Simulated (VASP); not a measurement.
# YZn: the relaxed cell at several levels, part 2 of 3

Aim: relax YZn at several levels and hold each cell against experiment. LASPH is on for some levels and off for others; the table marks which. The start is a cell from a database of measured crystal structures.

VASP 6.6.1, plane waves and PAW; the level of theory is named at each step.

Still holding for the runs below: This run has no spin polarisation. Its electron count is odd, so without a moment it is a metal by construction. The k-mesh is coarse for a metal.

So far. Step 2 (Relaxation with PBEsol): It ends with forces that vanish by symmetry and a pressure of 0.03 GPa. The volume lies -4.0 % from that of the database's start, which holds the thermal and zero-point expansion of its experiment. The conventional cell has a = 3.522 Å.

The database entry behind the starting cell differs from later determinations by our own check (rounded, about 0.2 % short), so it need not match the best structure at ambient conditions.

## (3) Relaxation with LDA

This step: LDA; plane waves and PAW (Y_sv, Zn) (VASP 6.6.1).

LDA, the lowest rung, knows the local density alone.

Input file INCAR:

```
SYSTEM = YZn
PREC = Accurate
ENCUT = 520
EDIFF = 1E-06
NELM = 100
ISMEAR = -1
SIGMA = 0.05
LREAL = .FALSE.
ALGO = Normal
GGA = CA
NBANDS = 17
LORBIT = 11
LWAVE = .FALSE.
LCHARG = .FALSE.
KPAR = 2
IBRION = 2
NSW = 60
ISIF = 3
EDIFFG = -0.01
```

Input file POSCAR:

```
YZn
1.0
    3.5700000000      0.0000000000      0.0000000000
    0.0000000000      3.5700000000      0.0000000000
    0.0000000000      0.0000000000      3.5700000000
Y Zn
1 1
Direct
    0.0000000000      0.0000000000      0.0000000000
    0.5000000000      0.5000000000      0.5000000000
```

Input file KPOINTS:

```
Automatic mesh
0
Gamma
6 6 6
0 0 0
```

The projector-augmented-wave data sets are Y_sv and Zn (PBE family, release 64).

On the command line:

```
$ mpirun -np 2 vasp_std
```

What it wrote:

```text
[banner, memory and clock lines left out]
running    2 mpi-ranks, on    1 nodes
 distrk:  each k-point on    1 cores,    2 groups
 distr:  one band on    1 cores,    1 groups

 POSCAR found type information on POSCAR Y Zn
 POSCAR found :  2 types and       2 ions
 [... a notice as in an earlier step ...]

 LDA part: xc-table for (Slater(with rela. corr.)+CA(PZ))
 , standard interpolation
 POSCAR, INCAR and KPOINTS ok, starting setup
 FFT: planning ... GRIDC
 FFT: planning ... GRID_SOFT
 FFT: planning ... GRID
 WAVECAR not read
 entering main loop
       N       E                     dE             d eps       ncg     rms          rms(c)
DAV:   1     0.107549026075E+03    0.10755E+03   -0.11535E+04   680   0.157E+03
DAV:   2    -0.533069511819E+01   -0.11288E+03   -0.11017E+03   762   0.315E+02
DAV:   3    -0.100607038843E+02   -0.47300E+01   -0.46761E+01   847   0.626E+01
DAV:   4    -0.101733113316E+02   -0.11261E+00   -0.11230E+00   941   0.744E+00
DAV:   5    -0.101743599880E+02   -0.10487E-02   -0.10481E-02   864   0.662E-01    0.292E+01
DAV:   6    -0.966665940730E+01    0.50770E+00   -0.14749E+00   851   0.165E+01    0.174E+01
DAV:   7    -0.960642982933E+01    0.60230E-01   -0.72131E-01   944   0.710E+00    0.391E+00
DAV:   8    -0.958812761875E+01    0.18302E-01   -0.12203E-01   841   0.426E+00    0.825E-01
DAV:   9    -0.958420216926E+01    0.39254E-02   -0.31275E-02   761   0.135E+00    0.156E-01
DAV:  10    -0.958411238372E+01    0.89786E-04   -0.20658E-03   793   0.309E-01    0.452E-02
DAV:  11    -0.958410468084E+01    0.77029E-05   -0.11283E-04   973   0.997E-02    0.234E-02
DAV:  12    -0.958410520991E+01   -0.52908E-06   -0.36130E-06   766   0.147E-02
   1 F= -.95841052E+01 E0= -.95755756E+01  d E =-.958411E+01
 curvature:   0.00 expect dE= 0.000E+00 dE for cont linesearch  0.000E+00
 trial: gam= 0.00000 g(F)=  0.000E+00 g(S)=  0.138E+00 ort = 0.000E+00 (trialstep = 0.100E+01)
 search vector abs. value=  0.138E+00
 bond charge predicted
       N       E                     dE             d eps       ncg     rms          rms(c)
DAV:   1    -0.127798827481E+02   -0.31958E+01   -0.40822E+01   919   0.692E+01    0.148E+01
DAV:   2    -0.103186707827E+02    0.24612E+01   -0.20379E+01   705   0.835E+01    0.520E+00
DAV:   3    -0.967194427636E+01    0.64673E+00   -0.28937E+00   856   0.208E+01    0.230E+00
DAV:   4    -0.962089725016E+01    0.51047E-01   -0.38913E-01  1019   0.375E+00    0.166E+00
DAV:   5    -0.962592701722E+01   -0.50298E-02   -0.40637E-02   901   0.250E+00    0.852E-01
DAV:   6    -0.963406117307E+01   -0.81342E-02   -0.26929E-02  1096   0.980E-01    0.228E-01
DAV:   7    -0.963426362614E+01   -0.20245E-03   -0.63160E-04   734   0.183E-01    0.138E-01
DAV:   8    -0.963444695555E+01   -0.18333E-03   -0.50455E-04   935   0.246E-01    0.228E-02
DAV:   9    -0.963445081777E+01   -0.38622E-05   -0.57611E-05   853   0.435E-02    0.143E-02
DAV:  10    -0.963445003395E+01    0.78381E-06   -0.16858E-06   626   0.117E-02
   2 F= -.96344500E+01 E0= -.96249521E+01  d E =-.503448E-01
 trial-energy change:   -0.050345  1 .order   -0.046830   -0.138277    0.044616
 step:   0.7761(harm=  0.7561)  dis= 0.00000  next Energy=    -9.639406 (dE=-0.553E-01)
 bond charge predicted
       N       E                     dE             d eps       ncg     rms          rms(c)
DAV:   1    -0.978625086170E+01   -0.15180E+00   -0.21152E+00   965   0.177E+01    0.302E+00
DAV:   2    -0.965513263006E+01    0.13112E+00   -0.48467E-01   729   0.934E+00    0.101E+00
DAV:   3    -0.963881399810E+01    0.16319E-01   -0.85569E-02  1034   0.211E+00    0.488E-01
DAV:   4    -0.963851089905E+01    0.30310E-03   -0.57501E-03  1111   0.583E-01    0.339E-01
DAV:   5    -0.963951346387E+01   -0.10026E-02   -0.28897E-03  1017   0.350E-01    0.102E-01
DAV:   6    -0.963961143277E+01   -0.97969E-04   -0.44953E-04  1094   0.182E-01    0.290E-02
DAV:   7    -0.963960710212E+01    0.43306E-05   -0.36721E-05   830   0.595E-02    0.737E-03
DAV:   8    -0.963960669372E+01    0.40840E-06   -0.15727E-06   561   0.120E-02
   3 F= -.96396067E+01 E0= -.96303654E+01  d E =-.555015E-01
 curvature:  -0.38 expect dE=-0.114E-06 dE for cont linesearch -0.114E-06
 trial: gam= 0.00000 g(F)=  0.544E-64 g(S)=  0.303E-06 ort =-0.205E-03 (trialstep = 0.955E+00)
 search vector abs. value=  0.304E-06
 reached required accuracy - stopping structural energy minimisation
```

The job ended after 16 s (2 MPI ranks of Intel Xeon Platinum 8259CL at 2.50GHz (Skylake/Cascade Lake), shared host; peak memory 0.31 GiB).

Parts of OUTCAR (step 3):

```text
The static configuration has the point symmetry O_h .

 Found     20 irreducible k-points:

   NELECT =      23.0000    total number of electrons

 E-fermi :   3.3559

 k-point     1 :       0.0000    0.0000    0.0000
  band No.  band energies     occupation
    ...
      8      -3.7534      2.00000
      9      -3.7534      2.00000
     10      -3.7534      2.00000
     11       3.2177      1.88142
     12       3.2177      1.88142
     13       7.9081      0.00000
     14       7.9081      0.00000
     15       7.9081      0.00000
     16       8.3124      0.00000
     17       8.3124      0.00000

 k-point     2 :       0.1667    0.0000    0.0000
  band No.  band energies     occupation
    ...
      8      -3.7613      2.00000
      9      -3.7472      2.00000
     10      -3.5544      2.00000
     11       3.0668      1.99386
     12       3.3160      1.37967
     13       6.3594      0.00000
     14       6.3594      0.00000
     15       7.4207      0.00000
     16       7.9393      0.00000
     17      10.1359      0.00000

  Total        0.0020477      0.0020477      0.0020477     -0.0000000     -0.0000000      0.0000000
  in kB        0.0780075      0.0780075      0.0780075     -0.0000000     -0.0000000      0.0000000
  external PRESSURE =       0.0780075 kB  Pullay stress =       0.0000000 kB

  energy-cutoff  :      520.00
  volume of cell :       42.06
      direct lattice vectors                 reciprocal lattice vectors
     3.477616565 -0.000000000 -0.000000000     0.287553266  0.000000000 -0.000000000
    -0.000000000  3.477616565  0.000000000     0.000000000  0.287553266  0.000000000
     0.000000000 -0.000000000  3.477616565     0.000000000 -0.000000000  0.287553266

 POSITION                                       TOTAL-FORCE (eV/Angst)
 -----------------------------------------------------------------------------------
      0.00000      0.00000      0.00000         0.000000      0.000000      0.000000
      1.73881      1.73881      1.73881        -0.000000     -0.000000      0.000000
 -----------------------------------------------------------------------------------
    total drift:                                0.000000      0.000000      0.000000

  FREE ENERGIE OF THE ION-ELECTRON SYSTEM (eV)
  ---------------------------------------------------
  free  energy   TOTEN  =        -9.6396066937 eV

  energy  without entropy=       -9.6211241700  energy(sigma->0) =       -9.63036543

 total charge
# of ion       s       p       d       f       tot
--------------------------------------------------
    1        2.242   6.353   1.038   0.022   9.655
    2        0.707   0.465   9.691   0.000  10.863
--------------------------------------------------
tot          2.949   6.818  10.729   0.022  20.518

[... 8 parts as in an earlier step ...]

[... 5 further parts left out ...]
```

The PAW data sets were made with PBE, though LDA sets exist; this is a small mismatch.

The steps of the relaxation:

```csv
step,energy less that of the first step (eV),largest force (eV/Å),pressure (GPa),volume (Å³)
1,0.0000,0.0000,-4.87,45.50
2,-0.0503,0.0000,1.74,41.10
3,-0.0555,0.0000,0.01,42.06
```

| conventional cell, symmetrised | before | after | change |
| --- | --- | --- | --- |
| a (Å) | 3.570 | 3.478 | -2.6 % |
| b (Å) | 3.570 | 3.478 | -2.6 % |
| c (Å) | 3.570 | 3.478 | -2.6 % |
| volume (Å³/atom) | 22.75 | 21.03 | -7.6 % |

Final coordinates:

```
Y Zn
1.0
     3.47762    0.00000    0.00000
     0.00000    3.47762    0.00000
     0.00000    0.00000    3.47762
Y Zn
1 1
Cartesian
  0.0000 0.0000 0.0000
  1.7388 1.7388 1.7388
```

This step gave:

- free energy (TOTEN): -9.640 eV
- energy at zero smearing: -9.630 eV
- Fermi energy: 3.356 eV
- pressure: 0.007801 GPa
- SCF cycles over all ionic steps: 30

It ends at 21.03 Å³/atom, -7.6 % from the start, with 0.01 GPa left. The conventional cell has a = 3.478 Å.

## (4) Relaxation with PBE

This step: PBE; plane waves and PAW (Y_sv, Zn) (VASP 6.6.1).

PBE, the usual starting point, adds the gradient of the density.

Edit INCAR of step 3 so:

```diff
@@ -9,3 +9,3 @@
 ALGO = Normal
-GGA = CA
+GGA = PE
 NBANDS = 17
```

POSCAR is that of step 3.

KPOINTS is that of step 3.

On the command line:

```
$ mpirun -np 2 vasp_std
```

What it wrote:

```text
[banner, memory and clock lines left out]
running    2 mpi-ranks, on    1 nodes
[...]
LDA part: xc-table for (Slater+PW92), standard interpolation
 POSCAR, INCAR and KPOINTS ok, starting setup
[...]
entering main loop
       N       E                     dE             d eps       ncg     rms          rms(c)
DAV:   1     0.108684124819E+03    0.10868E+03   -0.11565E+04   680   0.157E+03
DAV:   2    -0.391356372875E+01   -0.11260E+03   -0.10989E+03   762   0.316E+02
DAV:   3    -0.861821450473E+01   -0.47047E+01   -0.46503E+01   855   0.623E+01
DAV:   4    -0.872682666695E+01   -0.10861E+00   -0.10830E+00   942   0.730E+00
[...]
DAV:  11    -0.830099411726E+01   -0.86511E-05   -0.82768E-05   967   0.745E-02    0.137E-02
DAV:  12    -0.830099553412E+01   -0.14169E-05   -0.32798E-06   735   0.147E-02    0.193E-02
DAV:  13    -0.830099471131E+01    0.82280E-06   -0.18223E-06   575   0.951E-03
   1 F= -.83009947E+01 E0= -.82929348E+01  d E =-.830099E+01
[...]
DAV:   6    -0.830149834117E+01   -0.17416E-04   -0.72337E-05  1164   0.633E-02    0.125E-02
DAV:   7    -0.830149757859E+01    0.76258E-06   -0.44051E-06   698   0.206E-02
   2 F= -.83014976E+01 E0= -.82934447E+01  d E =-.502867E-03
 trial-energy change:   -0.000503  1 .order   -0.000535   -0.001405    0.000335
 step:   0.7891(harm=  0.8076)  dis= 0.00000  next Energy=    -8.301533 (dE=-0.538E-03)
[...]
N       E                     dE             d eps       ncg     rms          rms(c)
DAV:   1    -0.830275645825E+01   -0.12581E-02   -0.17701E-02   934   0.154E+00    0.265E-01
DAV:   2    -0.830168109587E+01    0.10754E-02   -0.45522E-03   707   0.928E-01    0.928E-02
DAV:   3    -0.830153298827E+01    0.14811E-03   -0.69976E-04  1051   0.220E-01    0.570E-02
DAV:   4    -0.830152697038E+01    0.60179E-05   -0.60004E-05  1175   0.539E-02    0.370E-02
DAV:   5    -0.830153705864E+01   -0.10088E-04   -0.19544E-05  1104   0.256E-02    0.103E-02
DAV:   6    -0.830153940883E+01   -0.23502E-05   -0.34499E-06   939   0.120E-02    0.280E-03
DAV:   7    -0.830153943468E+01   -0.25852E-07   -0.21031E-07   354   0.352E-03
   3 F= -.83015394E+01 E0= -.82934860E+01  d E =-.544723E-03
[...]
reached required accuracy - stopping structural energy minimisation
```

Wall time 16 s (2 MPI ranks); peak memory 0.33 GiB; 29 s of CPU time.

From OUTCAR (step 4):

```text
  Total        0.0008402      0.0008402      0.0008402     -0.0000000      0.0000000     -0.0000000
  in kB        0.0293512      0.0293512      0.0293512     -0.0000000      0.0000000     -0.0000000
  external PRESSURE =       0.0293512 kB  Pullay stress =       0.0000000 kB

 POSITION                                       TOTAL-FORCE (eV/Angst)
 -----------------------------------------------------------------------------------
      0.00000      0.00000      0.00000        -0.000000      0.000000      0.000000
      1.78973      1.78973      1.78973         0.000000     -0.000000      0.000000
 -----------------------------------------------------------------------------------
    total drift:                                0.000000      0.000000      0.000000

  FREE ENERGIE OF THE ION-ELECTRON SYSTEM (eV)
  ---------------------------------------------------
  free  energy   TOTEN  =        -8.3015394347 eV

  energy  without entropy=       -8.2854326613  energy(sigma->0) =       -8.29348605

[... 2 parts as in an earlier step ...]

[... 2 further parts left out ...]
[key lines of the parts left out:]
E-fermi :   3.1818
```

The steps of the relaxation:

| step | energy less that of the first step (eV) | largest force (eV/Å) | pressure (GPa) | volume (Å³) |
| --- | --- | --- | --- | --- |
| 1 | 0.0000 | 0.0000 | 0.49 | 45.50 |
| 2 | -0.0005 | 0.0000 | -0.12 | 45.96 |
| 3 | -0.0005 | 0.0000 | 0.00 | 45.86 |

```csv
"conventional cell, symmetrised",before,after,change
a (Å),3.570,3.579,+0.3 %
b (Å),3.570,3.579,+0.3 %
c (Å),3.570,3.579,+0.3 %
volume (Å³/atom),22.75,22.93,+0.8 %
```

Final coordinates:

```xyz
2
Lattice="3.5795 0.0000 0.0000 0.0000 3.5795 0.0000 0.0000 0.0000 3.5795" Properties=species:S:1:pos:R:3 pbc="T T T"
Y     0.0000    0.0000    0.0000
Zn    1.7897    1.7897    1.7897
```

It ends at 22.93 Å³/atom, +0.8 % from the start, with 0.00 GPa left. The conventional cell has a = 3.579 Å.

## (5) Relaxation with r2SCAN

This step: r2SCAN; plane waves and PAW (Y_sv, Zn) (VASP 6.6.1).

r2SCAN adds the kinetic-energy density, costs more than a GGA and is run with LASPH.

Edit INCAR of step 4 so:

```diff
@@ -9,3 +9,4 @@
 ALGO = Normal
-GGA = PE
+METAGGA = R2SCAN
+LASPH = .TRUE.
 NBANDS = 17
```

POSCAR is that of step 4.

KPOINTS is that of step 4.

On the command line:

```
$ mpirun -np 2 vasp_std
```

What it wrote:

```text
[banner, memory and clock lines left out]
running    2 mpi-ranks, on    1 nodes
[...]
[... a notice as in an earlier step ...]

 LDA part: xc-table for (None), standard interpolation
 POSCAR, INCAR and KPOINTS ok, starting setup
[...]
entering main loop
       N       E                     dE             d eps       ncg     rms          rms(c)
DAV:   1     0.854137980038E+02    0.85414E+02   -0.11863E+04   680   0.161E+03
DAV:   2    -0.300064820440E+02   -0.11542E+03   -0.11267E+03   770   0.324E+02
DAV:   3    -0.350972651697E+02   -0.50908E+01   -0.50337E+01   848   0.656E+01
DAV:   4    -0.352175371842E+02   -0.12027E+00   -0.11990E+00   933   0.794E+00
[...]
DAV:  11    -0.300102031999E+02    0.44758E-04   -0.19646E-04   880   0.137E-01    0.585E-02
DAV:  12    -0.300102215733E+02   -0.18373E-04   -0.74410E-05   780   0.846E-02    0.150E-02
DAV:  13    -0.300102205992E+02    0.97409E-06   -0.47218E-06   937   0.168E-02
   1 F= -.30010221E+02 E0= -.30001790E+02  d E =-.300102E+02
[...]
DAV:   3    -0.300103377003E+02    0.29682E-03   -0.70005E-04  1020   0.246E-01    0.667E-02
DAV:   4    -0.300102815020E+02    0.56198E-04   -0.15408E-04  1183   0.776E-02    0.419E-02
DAV:   5    -0.300102770646E+02    0.44374E-05   -0.20439E-05   921   0.329E-02    0.127E-02
DAV:   6    -0.300102749375E+02    0.21271E-05   -0.96195E-06  1002   0.146E-02    0.507E-03
DAV:   7    -0.300102756630E+02   -0.72548E-06   -0.25318E-07   387   0.395E-03
   2 F= -.30010276E+02 E0= -.30001846E+02  d E =-.550638E-04
 trial-energy change:   -0.000055  1 .order   -0.000023   -0.000111    0.000064
 step:   0.8048(harm=  0.6333)  dis= 0.00000  next Energy=   -30.010282 (dE=-0.611E-04)
[...]
N       E                     dE             d eps       ncg     rms          rms(c)
DAV:   1    -0.300103557212E+02   -0.80784E-04   -0.10716E-03   749   0.402E-01    0.683E-02
DAV:   2    -0.300102797355E+02    0.75986E-04   -0.28170E-04   756   0.233E-01    0.243E-02
DAV:   3    -0.300102735777E+02    0.61579E-05   -0.25387E-05  1033   0.459E-02    0.128E-02
DAV:   4    -0.300102740622E+02   -0.48450E-06   -0.59071E-06   976   0.150E-02
   3 F= -.30010274E+02 E0= -.30001845E+02  d E =-.534629E-04
[...]
reached required accuracy - stopping structural energy minimisation
```

Elapsed: 57 s, on 2 MPI ranks; peak memory 0.34 GiB.

OUTCAR, selected parts (step 5):

```text
  Total       -0.0024378     -0.0024378     -0.0024378     -0.0000000     -0.0000000      0.0000000
  in kB       -0.0860377     -0.0860377     -0.0860377     -0.0000000     -0.0000000      0.0000000
  external PRESSURE =      -0.0860377 kB  Pullay stress =       0.0000000 kB

 POSITION                                       TOTAL-FORCE (eV/Angst)
 -----------------------------------------------------------------------------------
      0.00000      0.00000      0.00000         0.000000      0.000000      0.000000
      1.78365      1.78365      1.78365        -0.000000     -0.000000      0.000000
 -----------------------------------------------------------------------------------
    total drift:                                0.000000      0.000000      0.000000

  FREE ENERGIE OF THE ION-ELECTRON SYSTEM (eV)
  ---------------------------------------------------
  free  energy   TOTEN  =       -30.0102740622 eV

  energy  without entropy=      -29.9934156707  energy(sigma->0) =      -30.00184487

[... 2 parts as in an earlier step ...]

[... 2 further parts left out ...]
[key lines of the parts left out:]
E-fermi :   3.2666
```

Little changed from the start: no atom moved by 0.005 Å and no cell edge by 0.1 %.

It ends at 22.70 Å³/atom, -0.2 % from the start, with -0.01 GPa left. The conventional cell has a = 3.567 Å.

(Continued in part 3 of 3.)

[Lines on the potential files, build, host, timing and source positions are cut from VASP's logs without a mark.]

[Logs are printed without paths, hosts, clocks, repeated set-up lines and the standing remarks that a program may print on its own settings, such as how far it seeks lower states.]

[Hosts, paths, dates, database ids (printed as entryN), source tags and the programs' standing remarks are cut or masked in the printed files.]

[A measured line is paired with the nearest computed mode of its activity, which favours agreement.]

[In band tables of VASP the shares of atoms and orbitals are scaled to a sum of 1 inside the atoms' spheres.]
